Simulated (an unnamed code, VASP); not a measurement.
# Cu2O (Cuprite) in two plane-wave programs

One calculation is typed for both programs; each brings its own data sets and cutoff. How far apart do they land?

Calculated with the unnamed code; plane waves, with VASP 6.6.1 beside it; relaxation of cell and atoms at r2SCAN and band structure at HSE06.

The database entry behind the starting cell differs from later determinations by our own check (0.1 to 0.3 % short, probably kX units), so it need not match the best structure at ambient conditions.

## 1. Starting point

The structure is cubic, space group Pn-3m (No. 224). The conventional cell has a = 4.260 Å, b = 4.260 Å, c = 4.260 Å, α = 90.00°, β = 90.00°, γ = 90.00°. Cu has 2 O at 1.84 Å nearest. O has 4 Cu at 1.84 Å nearest. Farther neighbours and most contacts between anions are not listed.

Coordinates:

```cif
data_structure
_symmetry_space_group_name_H-M 'Pn-3m:1'
_symmetry_Int_Tables_number 224
_cell_length_a 4.2600
_cell_length_b 4.2600
_cell_length_c 4.2600
_cell_angle_alpha 90.000
_cell_angle_beta 90.000
_cell_angle_gamma 90.000
_cell_volume 77.31
loop_
_atom_site_label
_atom_site_type_symbol
_atom_site_symmetry_multiplicity
_atom_site_Wyckoff_symbol
_atom_site_fract_x
_atom_site_fract_y
_atom_site_fract_z
_atom_site_occupancy
Cu1 Cu 4 b 0.25000 0.25000 0.25000 1
O1 O 2 a 0.00000 0.00000 0.00000 1
```

## 2. VASP: relaxation of cell and atoms, r2SCAN

The relaxed volume is the usual yardstick between codes: its relative difference is about their pressure difference at one cell divided by the bulk modulus.

Lines of VASP's logs that name or quote its potential files are left out.

File INCAR:

```
SYSTEM = Cu2O
PREC = Accurate
ENCUT = 520
EDIFF = 1E-06
NELM = 100
ISMEAR = 0
SIGMA = 0.05
LREAL = .FALSE.
ALGO = Normal
METAGGA = R2SCAN
LASPH = .TRUE.
NBANDS = 34
LORBIT = 11
LWAVE = .FALSE.
LCHARG = .FALSE.
KPAR = 4
IBRION = 2
NSW = 60
ISIF = 3
EDIFFG = -0.01
```

File POSCAR:

```
Cu2O
1.0
    4.2600000000      0.0000000000      0.0000000000
    0.0000000000      4.2600000000      0.0000000000
    0.0000000000      0.0000000000      4.2600000000
Cu O
4 2
Direct
    0.2500000000      0.2500000000      0.2500000000
    0.2500000000      0.7500000000      0.7500000000
    0.7500000000      0.7500000000      0.2500000000
    0.7500000000      0.2500000000      0.7500000000
    0.0000000000      0.0000000000      0.0000000000
    0.5000000000      0.5000000000      0.5000000000
```

File KPOINTS:

```
Automatic mesh
0
Gamma
5 5 5
0 0 0
```

Potentials, in the order of the species: Cu and O (PBE family, release 64).

Run with:

```console
$ mpirun -np 4 vasp_std
```

Numbers of over 12 decimals in the logs are rounded to 6 here.

The program printed:

```text
[banner, memory and clock lines left out]
running    4 mpi-ranks, on    1 nodes
 distrk:  each k-point on    1 cores,    4 groups
 distr:  one band on    1 cores,    1 groups

 POSCAR found type information on POSCAR CuO
 POSCAR found :  2 types and       6 ions
|                                                                             |
|               ----> ADVICE to this user running VASP <----                  |
|                                                                             |
|     You enforced a specific xc type in the INCAR file but a different       |
|     [... a line on the potential file left out ...]
|     I HOPE YOU KNOW WHAT YOU ARE DOING!                                     |
|                                                                             |

 LDA part: xc-table for (None), standard interpolation
 POSCAR, INCAR and KPOINTS ok, starting setup
 FFT: planning ... GRIDC
 FFT: planning ... GRID_SOFT
 FFT: planning ... GRID
 WAVECAR not read
 entering main loop
       N       E                     dE             d eps       ncg     rms          rms(c)
DAV:   1     0.498443939659E+03    0.49844E+03   -0.26182E+04   680   0.265E+03
DAV:   2     0.170319113068E+02   -0.48141E+03   -0.46665E+03   684   0.479E+02
DAV:   3    -0.701774907754E+02   -0.87209E+02   -0.84264E+02   924   0.230E+02
DAV:   4    -0.757364973968E+02   -0.55590E+01   -0.54773E+01  1040   0.649E+01
DAV:   5    -0.758027632909E+02   -0.66266E-01   -0.65968E-01   922   0.849E+00    0.183E+01
DAV:   6    -0.623073257124E+02    0.13495E+02   -0.77983E+01   890   0.173E+02    0.138E+01
DAV:   7    -0.579999871853E+02    0.43073E+01   -0.17369E+01   878   0.968E+01    0.346E+00
DAV:   8    -0.582128254249E+02   -0.21284E+00   -0.17639E+00   982   0.132E+01    0.159E+00
DAV:   9    -0.582634149061E+02   -0.50589E-01   -0.51274E-01   888   0.919E+00    0.172E+00
DAV:  10    -0.582067138649E+02    0.56701E-01   -0.30106E-01   830   0.107E+01    0.349E-01
DAV:  11    -0.582076547442E+02   -0.94088E-03   -0.12827E-02   924   0.134E+00    0.227E-01
DAV:  12    -0.582066591076E+02    0.99564E-03   -0.36738E-03   960   0.109E+00    0.505E-02
DAV:  13    -0.582066893098E+02   -0.30202E-04   -0.57545E-04  1034   0.345E-01    0.268E-02
DAV:  14    -0.582066779593E+02    0.11350E-04   -0.56440E-05   960   0.160E-01    0.463E-03
DAV:  15    -0.582066775002E+02    0.45916E-06   -0.12436E-05   840   0.222E-02    0.308E-03
DAV:  16    -0.582066773267E+02    0.17347E-06   -0.26303E-07   424   0.979E-03
   1 F= -.58206677E+02 E0= -.58206677E+02  d E =-.582067E+02
 curvature:   0.00 expect dE= 0.000E+00 dE for cont linesearch  0.000E+00
 trial: gam= 0.00000 g(F)=  0.112E-55 g(S)=  0.130E-05 ort = 0.000E+00 (trialstep = 0.100E+01)
 search vector abs. value=  0.130E-05
 reached required accuracy - stopping structural energy minimisation
```

Hardware: 4 MPI ranks of AMD EPYC 9R45 (Zen 5), shared host.

OUTCAR, selected parts (step 2):

```text
ion  position               nearest neighbor table
   1  0.250  0.250  0.250-   5 1.84   6 1.84
   2  0.250  0.750  0.750-   5 1.84   6 1.84
   3  0.750  0.750  0.250-   5 1.84   6 1.84
   4  0.750  0.250  0.750-   5 1.84   6 1.84
   5  0.000  0.000  0.000-   1 1.84   2 1.84   3 1.84   4 1.84
   6  0.500  0.500  0.500-   1 1.84   2 1.84   3 1.84   4 1.84

  LATTYP: Found a simple cubic cell.
 ALAT       =     4.2600000000

 Subroutine GETGRP returns: Found 48 space group operations
 (whereof 24 operations were pure point group operations)

The static configuration has the point symmetry T_d .
 The point group associated with its full space group is O_h .

 Found     10 irreducible k-points:

   k-points           NKPTS =     10   k-points in BZ     NKDIM =     10   number of bands    NBANDS=     34

   dimension x,y,z NGX =    32 NGY =   32 NGZ =   32
   dimension x,y,z NGXF=    64 NGYF=   64 NGZF=   64

   ENCUT  =  520.0 eV  38.22 Ry    6.18 a.u.   7.92  7.92  7.92*2*pi/ulx,y,z

   NELECT =      56.0000    total number of electrons

 k-points in reciprocal lattice and weights: Automatic mesh
   0.00000000  0.00000000  0.00000000       0.008
   0.20000000  0.00000000  0.00000000       0.048
   0.40000000  0.00000000  0.00000000       0.048
   0.20000000  0.20000000  0.00000000       0.096
   0.40000000  0.20000000  0.00000000       0.192
   0.40000000  0.40000000  0.00000000       0.096
   0.20000000  0.20000000  0.20000000       0.064
   0.40000000  0.20000000  0.20000000       0.192
   0.40000000  0.40000000  0.20000000       0.192
   0.40000000  0.40000000  0.40000000       0.064

 average (electrostatic) potential at core
       1 -71.5934       2 -71.5934       3 -71.5934       4 -71.5934       5 -75.6716
       6 -75.6716

 E-fermi :   4.8469

 k-point     1 :       0.0000    0.0000    0.0000
  band No.  band energies     occupation
    ...
     24       2.9434      2.00000
     25       2.9434      2.00000
     26       4.5951      2.00000
     27       4.5951      2.00000
     28       4.5951      2.00000
     29       5.3602      0.00000
     30       6.1043      0.00000
     31       6.1043      0.00000
     32      13.0576      0.00000
     33      13.0576      0.00000
    ...

 k-point     2 :       0.2000    0.0000    0.0000
  band No.  band energies     occupation
    ...
     24       2.9145      2.00000
     25       2.9145      2.00000
     26       3.5479      2.00000
     27       4.4998      2.00000
     28       4.4998      2.00000
     29       5.7112      0.00000
     30       6.7084      0.00000
     31       7.1927      0.00000
     32      12.4822      0.00000
     33      12.5731      0.00000
    ...

 k-point     3 :       0.4000    0.0000    0.0000
  band No.  band energies     occupation
    ...
     24       2.8340      2.00000
     25       3.2308      2.00000
     26       3.2308      2.00000
     27       4.2745      2.00000
     28       4.2745      2.00000
     29       6.6130      0.00000
     30       7.5114      0.00000
     31       8.1807      0.00000
     32      10.1931      0.00000
     33      12.5472      0.00000
    ...

  Total        0.0073431      0.0073431      0.0073431     -0.0000000     -0.0000000      0.0000000
  in kB        0.1521816      0.1521816      0.1521816     -0.0000000     -0.0000000      0.0000000
  external PRESSURE =       0.1521816 kB  Pullay stress =       0.0000000 kB

  energy-cutoff  :      520.00
  volume of cell :       77.31
      direct lattice vectors                 reciprocal lattice vectors
     4.260000000  0.000000000  0.000000000     0.234741784  0.000000000  0.000000000
     0.000000000  4.260000000  0.000000000     0.000000000  0.234741784  0.000000000
     0.000000000  0.000000000  4.260000000     0.000000000  0.000000000  0.234741784

 POSITION                                       TOTAL-FORCE (eV/Angst)
 -----------------------------------------------------------------------------------
      1.06500      1.06500      1.06500         0.000000     -0.000000     -0.000000
      1.06500      3.19500      3.19500        -0.000000     -0.000000      0.000000
      3.19500      3.19500      1.06500        -0.000000      0.000000      0.000000
      3.19500      1.06500      3.19500         0.000000      0.000000     -0.000000
      0.00000      0.00000      0.00000        -0.000000      0.000000      0.000000
      2.13000      2.13000      2.13000        -0.000000      0.000000      0.000000
 -----------------------------------------------------------------------------------
    total drift:                               -0.000000      0.000000      0.000000

  FREE ENERGIE OF THE ION-ELECTRON SYSTEM (eV)
  ---------------------------------------------------
  free  energy   TOTEN  =       -58.2066773267 eV

  energy  without entropy=      -58.2066773267  energy(sigma->0) =      -58.20667733

 reached required accuracy - stopping structural energy minimisation

 total charge
# of ion       s       p       d       tot
------------------------------------------
    1        0.433   0.335   9.248  10.017
    2        0.433   0.335   9.248  10.017
    3        0.433   0.335   9.248  10.017
    4        0.433   0.335   9.248  10.017
    5        1.551   3.511   0.000   5.062
    6        1.551   3.511   0.000   5.062
--------------------------------------------------
tot          4.835   8.363  36.994  50.191

[... 3 further parts left out ...]
```

CONTCAR:

```
Cu2O
   1.00000000000000
     4.2599999999999998    0.0000000000000000    0.0000000000000000
     0.0000000000000000    4.2599999999999998    0.0000000000000000
     0.0000000000000000    0.0000000000000000    4.2599999999999998
  Cu              O
     4     2
Direct
     0.2500000000000000    0.2500000000000000    0.2500000000000000
     0.2500000000000000    0.7500000000000000    0.7500000000000000
     0.7500000000000000    0.7500000000000000    0.2500000000000000
     0.7500000000000000    0.2500000000000000    0.7500000000000000
     0.0000000000000000    0.0000000000000000    0.0000000000000000
     0.5000000000000000    0.5000000000000000    0.5000000000000000
```

This run has no spin polarisation, although Cu can carry a moment. The gap is read on the k-mesh alone, so it is an upper bound where the band edges lie off the mesh. The PAW data sets were made with PBE, which is usual practice but a small mismatch for other functionals. The run keeps the 48 symmetry operations of its start, so it cannot find a distortion of lower symmetry.

## 3. The unnamed code: relaxation of cell and atoms, r2SCAN

The unnamed code runs on its default PAW (the set named soft_2) files.

The same cell, functional, mesh and smearing now go to the unnamed code, which takes its cutoff from its data sets.

File input.yaml:

```yaml
crystal:
  lattice:
    - [4.26, 0.0, 0.0]
    - [0.0, 4.26, 0.0]
    - [0.0, 0.0, 4.26]
  atoms:
    - { symbol: Cu, position: [0.25, 0.25, 0.25] }
    - { symbol: Cu, position: [0.25, 0.75, 0.75] }
    - { symbol: Cu, position: [0.75, 0.75, 0.25] }
    - { symbol: Cu, position: [0.75, 0.25, 0.75] }
    - { symbol: O, position: [0.0, 0.0, 0.0] }
    - { symbol: O, position: [0.5, 0.5, 0.5] }
hamiltonian:
  xc: r2scan
  pseudopotentials: { kind: paw }
kpoints:
  mp_grid: { grid: [5, 5, 5] }
scf:
  occupations: { method: gaussian, width: 0.05 }
relax:
  f_tol: 0.01
  max_steps: 60
  cell: { stress_tol: 0.05 }
output:
  forces: true
  stress: true
  write_density: true
  write_potential: true
  elf: true
  volumetric_format: npy
```

Run with:

```console
$ dft run input.yaml --threads 4 --pin off --max-ram 9216MiB --backend cpu --events-out ev --progress --plain --runs-dir out
```

The program printed:

```text
Engine: dft, aarch64-unknown-linux-gnu
Pseudopotentials: kind: paw
Pseudopotential: Cu, paw, valence charge 19, recommended cutoff 500 eV (meta_gga), Cu.paw
Pseudopotential: O, paw, valence charge 6, recommended cutoff 500 eV (meta_gga), O.paw
Functional definition: r2SCAN
  parameter k0 = 0.174
  parameter k1 = 0.065
  parameter a1 = 4.9479
  exchange = r2scan_x(k0 = k0, k1 = k1, a1 = a1)
  correlation = r2scan_c
Crystal: 6 atoms, lattice volume = 77.309 Å³
Basis set: ecut = 500 eV, 1935 PW (Γ), exchange–correlation on 128×128×128 points (64 copies of the dense FFT grid, shifted against one another)
Bands: 53, of which v1, the nominal top of the filled ones, is band 44 counted from 1 (43 counted from 0)
Symmetry: 48 space group operations
Space group: Pn-3m (ITA 224), of the structure as read, at distance tolerance 4.3e-5 Å
k-points: 10 of 125
Non-local potential: Cu, projectors of the file, l = 0: 3, l = 1: 2, l = 2: 3, l = 3: 1
Non-local potential: O, projectors of the file, l = 0: 2, l = 1: 2, l = 2: 1
PAW form: soft (Blöchl's): semilocal exchange-correlation on the pseudo side does not see the compensation charge
PAW frozen core: Cu, regenerated for the run's functional (the file was generated under x = pbe(κ = 0.804, μ = 0.219515), c = pbe(β = 0.066725))
PAW frozen core: O, regenerated for the run's functional (the file was generated under x = pbe(κ = 0.804, μ = 0.219515), c = pbe(β = 0.066725))
PAW one-centre angular grid: Cu, 590 points (default); XC on 160 Gauss nodes
PAW one-centre angular grid: O, 302 points (default); XC on 160 Gauss nodes
Initial density: superposition of atomic densities (neutral atoms: chi_scale 0, normalization atom), corrected by the library's trained network
Initial wavefunctions: pseudopotential atomic-orbital guess
Functional: x = r2scan, c = r2scan; τ floored in thin density (d = 2e-4 eV/Å³)
SCF iter   1: F=—  HF=-27659.897878 eV  |F-HF|=—  |Δ(HF+E_count)|=         —  Δρ=3.50e-2  dr2=5.62e-1  dr2_τ=1.16e-1  ethr=1.77e-3  ⟨swp⟩=5.8  Hψ=1918  notcnv=0  defer=2
preconditioner: auto → Resta (q_TF=auto, 2.788 Å⁻¹)  ε∞=9.6  [insulator: Δε(μ)=0.755 eV  Ē_g=10.776 eV  σ=0.050 eV  W_gap=1.00  n_scr=26 (ndim 8)  ℏωp=31.6 eV  f_vac=0.022  D(μ)=0.00/eV (n_scr^D=0)  ε∞_Penn≈9.6]
SCF iter   2: F=—  HF=-27659.893820 eV  |F-HF|=—  |Δ(HF+E_count)|=   4.06e-3  Δρ=1.79e-2  dr2=1.22e-1  dr2_τ=5.98e-3  ethr=6.39e-4  ⟨swp⟩=2.6  Hψ=876  notcnv=0  defer=34
SCF iter   3: F=—  HF=-27659.842047 eV  |F-HF|=—  |Δ(HF+E_count)|=   5.18e-2  Δρ=7.64e-3  dr2=3.29e-2  dr2_τ=6.65e-4  ethr=1.38e-4  ⟨swp⟩=2.5  Hψ=898  notcnv=0  defer=34
SCF iter   4: F=—  HF=-27659.835498 eV  |F-HF|=—  |Δ(HF+E_count)|=   6.55e-3  Δρ=1.39e-3  dr2=1.40e-3  dr2_τ=6.71e-5  ethr=3.74e-5  ⟨swp⟩=1.0  Hψ=610  notcnv=0  defer=34
SCF iter   5: F=—  HF=-27659.836000 eV  |F-HF|=—  |Δ(HF+E_count)|=   5.02e-4  Δρ=9.49e-4  dr2=2.68e-4  dr2_τ=2.14e-5  ethr=1.59e-6  ⟨swp⟩=2.0  Hψ=746  notcnv=0  defer=34
SCF iter   6: F=—  HF=-27659.836143 eV  |F-HF|=—  |Δ(HF+E_count)|=   1.44e-4  Δρ=1.52e-4  dr2=1.59e-5  dr2_τ=6.82e-7  ethr=3.05e-7  ⟨swp⟩=2.0  Hψ=696  notcnv=0  defer=34
SCF iter   7: F=—  HF=-27659.836132 eV  |F-HF|=—  |Δ(HF+E_count)|=   1.17e-5  Δρ=4.33e-5  dr2=1.25e-6  dr2_τ=5.03e-8  ethr=1.81e-8  ⟨swp⟩=2.0  Hψ=737  notcnv=0  defer=34
SCF iter   8: F=-27659.836132 eV  HF=-27659.836132 eV  |F-HF|=3.21e-8  |Δ(HF+E_count)|=   1.82e-7  Δρ=8.41e-6  dr2=7.07e-8  dr2_τ=2.70e-9  ethr=1.14e-10  ⟨swp⟩=6.1  Hψ=3360  notcnv=0
SCF 1 converged in 8 iterations: F = -27659.836132 eV  dr2 = 7.07e-8
  greatest PAW one-centre occupation: 1.000 electrons in one spin orbital (limit 2), on the Cu atom at site 3 (counted from 0), in its partial waves of l = 0
relax step   1: F+E_penalty+E_count = -27659.83613191 eV  Δ(F+E_penalty+E_count) = +0.000e0 eV  max|allowed force component| = 3.469e-18 eV/Å  Δτ_max = 0.0000 Å  P = -1.210 GPa  Ω = 77.309 Å³  (8 SCF iters, dr2 threshold 1.00e-7 eV, accepted)
[...]
relax step   2: F+E_penalty+E_count = -27659.83847487 eV  Δ(F+E_penalty+E_count) = -2.343e-3 eV  max|allowed force component| = 2.621e-17 eV/Å  Δτ_max = 0.0000 Å  P = -0.642 GPa  Ω = 76.953 Å³  energy of the carried Pulay correction = +2.834e-4 eV  (7 SCF iters, dr2 threshold 6.00e-7 eV, accepted)
[...]
relax step   3: F+E_penalty+E_count = -27659.83958095 eV  Δ(F+E_penalty+E_count) = -1.106e-3 eV  max|allowed force component| = 3.701e-17 eV/Å  Δτ_max = 0.0000 Å  P = +0.012 GPa  Ω = 76.555 Å³  energy of the carried Pulay correction = +6.022e-4 eV  (7 SCF iters, dr2 threshold 6.00e-7 eV, accepted)
[...]
relax step   4: F+E_penalty+E_count = -27659.83908217 eV  Δ(F+E_penalty+E_count) = +4.988e-4 eV  max|allowed force component| = 3.778e-17 eV/Å  Δτ_max = 0.0000 Å  P = +0.009 GPa  Ω = 76.555 Å³  stress off target by 9.02e-3 GPa  SCF on the basis re-selected at this cell (its energy is not comparable with the rows above)  (6 SCF iters)
basis re-selected at this cell: Δ(F+E_penalty+E_count) = +4.988e-4 eV, ΔP = -0.003 GPa vs the last step (what re-selecting the basis moved, of the pressure what is left beyond the Pulay correction that the steps carried, after the strain that the cell walked since its last selection, with what the two solves' SCF thresholds leave and, on support functions, any second-order correction that the steps lacked; it is no m [...]
SCF converged after 6 iterations
Free energy (F): -27659.839082 eV
Harris-Foulkes:  -27659.839082 eV  (|F-HF|=2.18e-11)
Internal energy: -27659.839082 eV  (E = F + TS)
E sigma→0 (E₀):  -27659.839082 eV
Fermi energy:    11.374653 eV
--- Per-component energies (eV) ---
  E_band       = -1929.841190
  E_kinetic    = 1547.034415
  E_local      = -19723.264791  (includes V_loc(G=0)·N_el)
  E_nonlocal   = 1699.170702
  E_hartree    = 8631.798711
  E_xc         = -474.559143
  E_vxc        = -697.519881  (∫ρ·V_xc dr)
  E_paw        = -7048.410817  (= ΣΔE_a)
  E_vpaw       = -2066.526961  (= ΣTr[D̂ρ^β])
  E_aug_tail   = 0.002545  (compensation charges beyond the density's cutoff)
  E_vtau       = 47.666295  (kinetic-family band-sum trace: ∫τ·v_τ [+ j·A + Jᵃ·Aᵃ] dr)
  E_ewald      = -12290.342390
  E_core_change = -1.268314  (= ΣΔE_core)
  E_smearing   = -0.000000  (= −TS)
  E_closure    = 0.000000  (closes the sum)
  Σ components = -27659.839082   (vs F -27659.839082, Δ=0.00e0)
--- Forces (eV/Å), atoms counted from 1 ---
  atom   1  Cu    -0.00000000     0.00000000    -0.00000000
  atom   2  Cu    -0.00000000     0.00000000    -0.00000000
  atom   3  Cu     0.00000000    -0.00000000     0.00000000
  atom   4  Cu    -0.00000000     0.00000000    -0.00000000
  atom   5  O      0.00000000     0.00000000    -0.00000000
  atom   6  O     -0.00000000    -0.00000000     0.00000000
  max |Σ_I F_I| component: 2.31e-18 eV/Å
--- Stress (GPa, compression-positive) ---
        0.009022       0.000000       0.000000
        0.000000       0.009022       0.000000
        0.000000       0.000000       0.009022
  P = ⅓ Tr σ = 0.0090 GPa (0.090 kbar)
--- Band table (eV; the first three rows and the last of 10) ---
  k-point 0: bands = [... 40 lower, 9.3096, 10.9761, 10.9761, 10.9761, 11.7698, 12.4220, 12.4220, 19.4683, ... 5 higher]
  k-point 1: bands = [... 40 lower, 9.2767, 9.8957, 10.8798, 10.8798, 12.1169, 13.0369, 13.5498, 18.8802, ... 5 higher]
  k-point 2: bands = [... 40 lower, 9.5849, 9.5849, 10.6533, 10.6533, 13.0108, 13.8975, 14.5257, 16.5528, ... 5 higher]
  k-point 9: bands = [... 40 lower, 10.0336, 10.1214, 10.2777, 10.2777, 13.6925, 13.9459, 13.9459, 15.6906, ... 5 higher]
--- Relaxed structure (3 steps of the walk, 3 accepted, 1 SCFs on fresh bases) ---
  F+E_penalty+E_count = -27659.83908217 eV   max|allowed force component| = 3.778e-17 eV/Å   (the final SCF, on the basis selected at the relaxed cell)
  cell:  # Å, volume = 76.5548 Å³
    - [4.246107, 0, 0]
    - [0, 4.246107, 0.0]
    - [0, 0, 4.246107]
  atoms:
    - { symbol: Cu, position: [0.25, 0.25, 0.25] }
    - { symbol: Cu, position: [0.25, 0.750000, 0.750000] }
    - { symbol: Cu, position: [0.750000, 0.750000, 0.25] }
    - { symbol: Cu, position: [0.750000, 0.25, 0.750000] }
    - { symbol: O, position: [0, 0, 0] }
    - { symbol: O, position: [0.5, 0.5, 0.5] }
```

It took 5.8 s on 4 threads of Arm Neoverse V2, shared host; peak memory 0.48 GiB.

## 4. Comparison

Known differences besides the PAW data sets themselves: VASP keeps PBE cores, the unnamed code makes them for the functional; both relaxations stop at a tolerance, which leaves soft axes loose, and VASP keeps its plane-wave basis; the data sets hold 88 valence electrons in the unnamed code (default PAW (the set named soft_2) files) and 56 in VASP; the cutoff is 500 eV in the unnamed code and 520 eV in VASP; the unnamed code adds a Pulay correction to the stress that steers its cell, VASP none. Total energies have different zeros and are not compared.

The two programs side by side:

| quantity | unnamed code | VASP | difference |
| --- | --- | --- | --- |
| volume (Å³) | 76.55 | 77.31 | -0.98 % |
| edge a after relaxation, in the typed setting (Å) | 4.246 | 4.260 | -0.33 % |

The walks stopped with 0.01 GPa left in the unnamed code and 0.02 GPa in VASP; each walk ends within a tolerance, so the volume difference is uncertain by about these residues over the bulk modulus, most in soft cells.

(Part 1 of 2 ends here.)

[Lines on the potential files, build, host, timing and source positions are cut from VASP's logs without a mark.]

[Logs are printed without paths, hosts, clocks, repeated set-up lines and the standing remarks that a program may print on its own settings, such as how far it seeks lower states.]

[Hosts, paths, dates, database ids (printed as entryN), source tags and the programs' standing remarks are cut or masked in the printed files.]
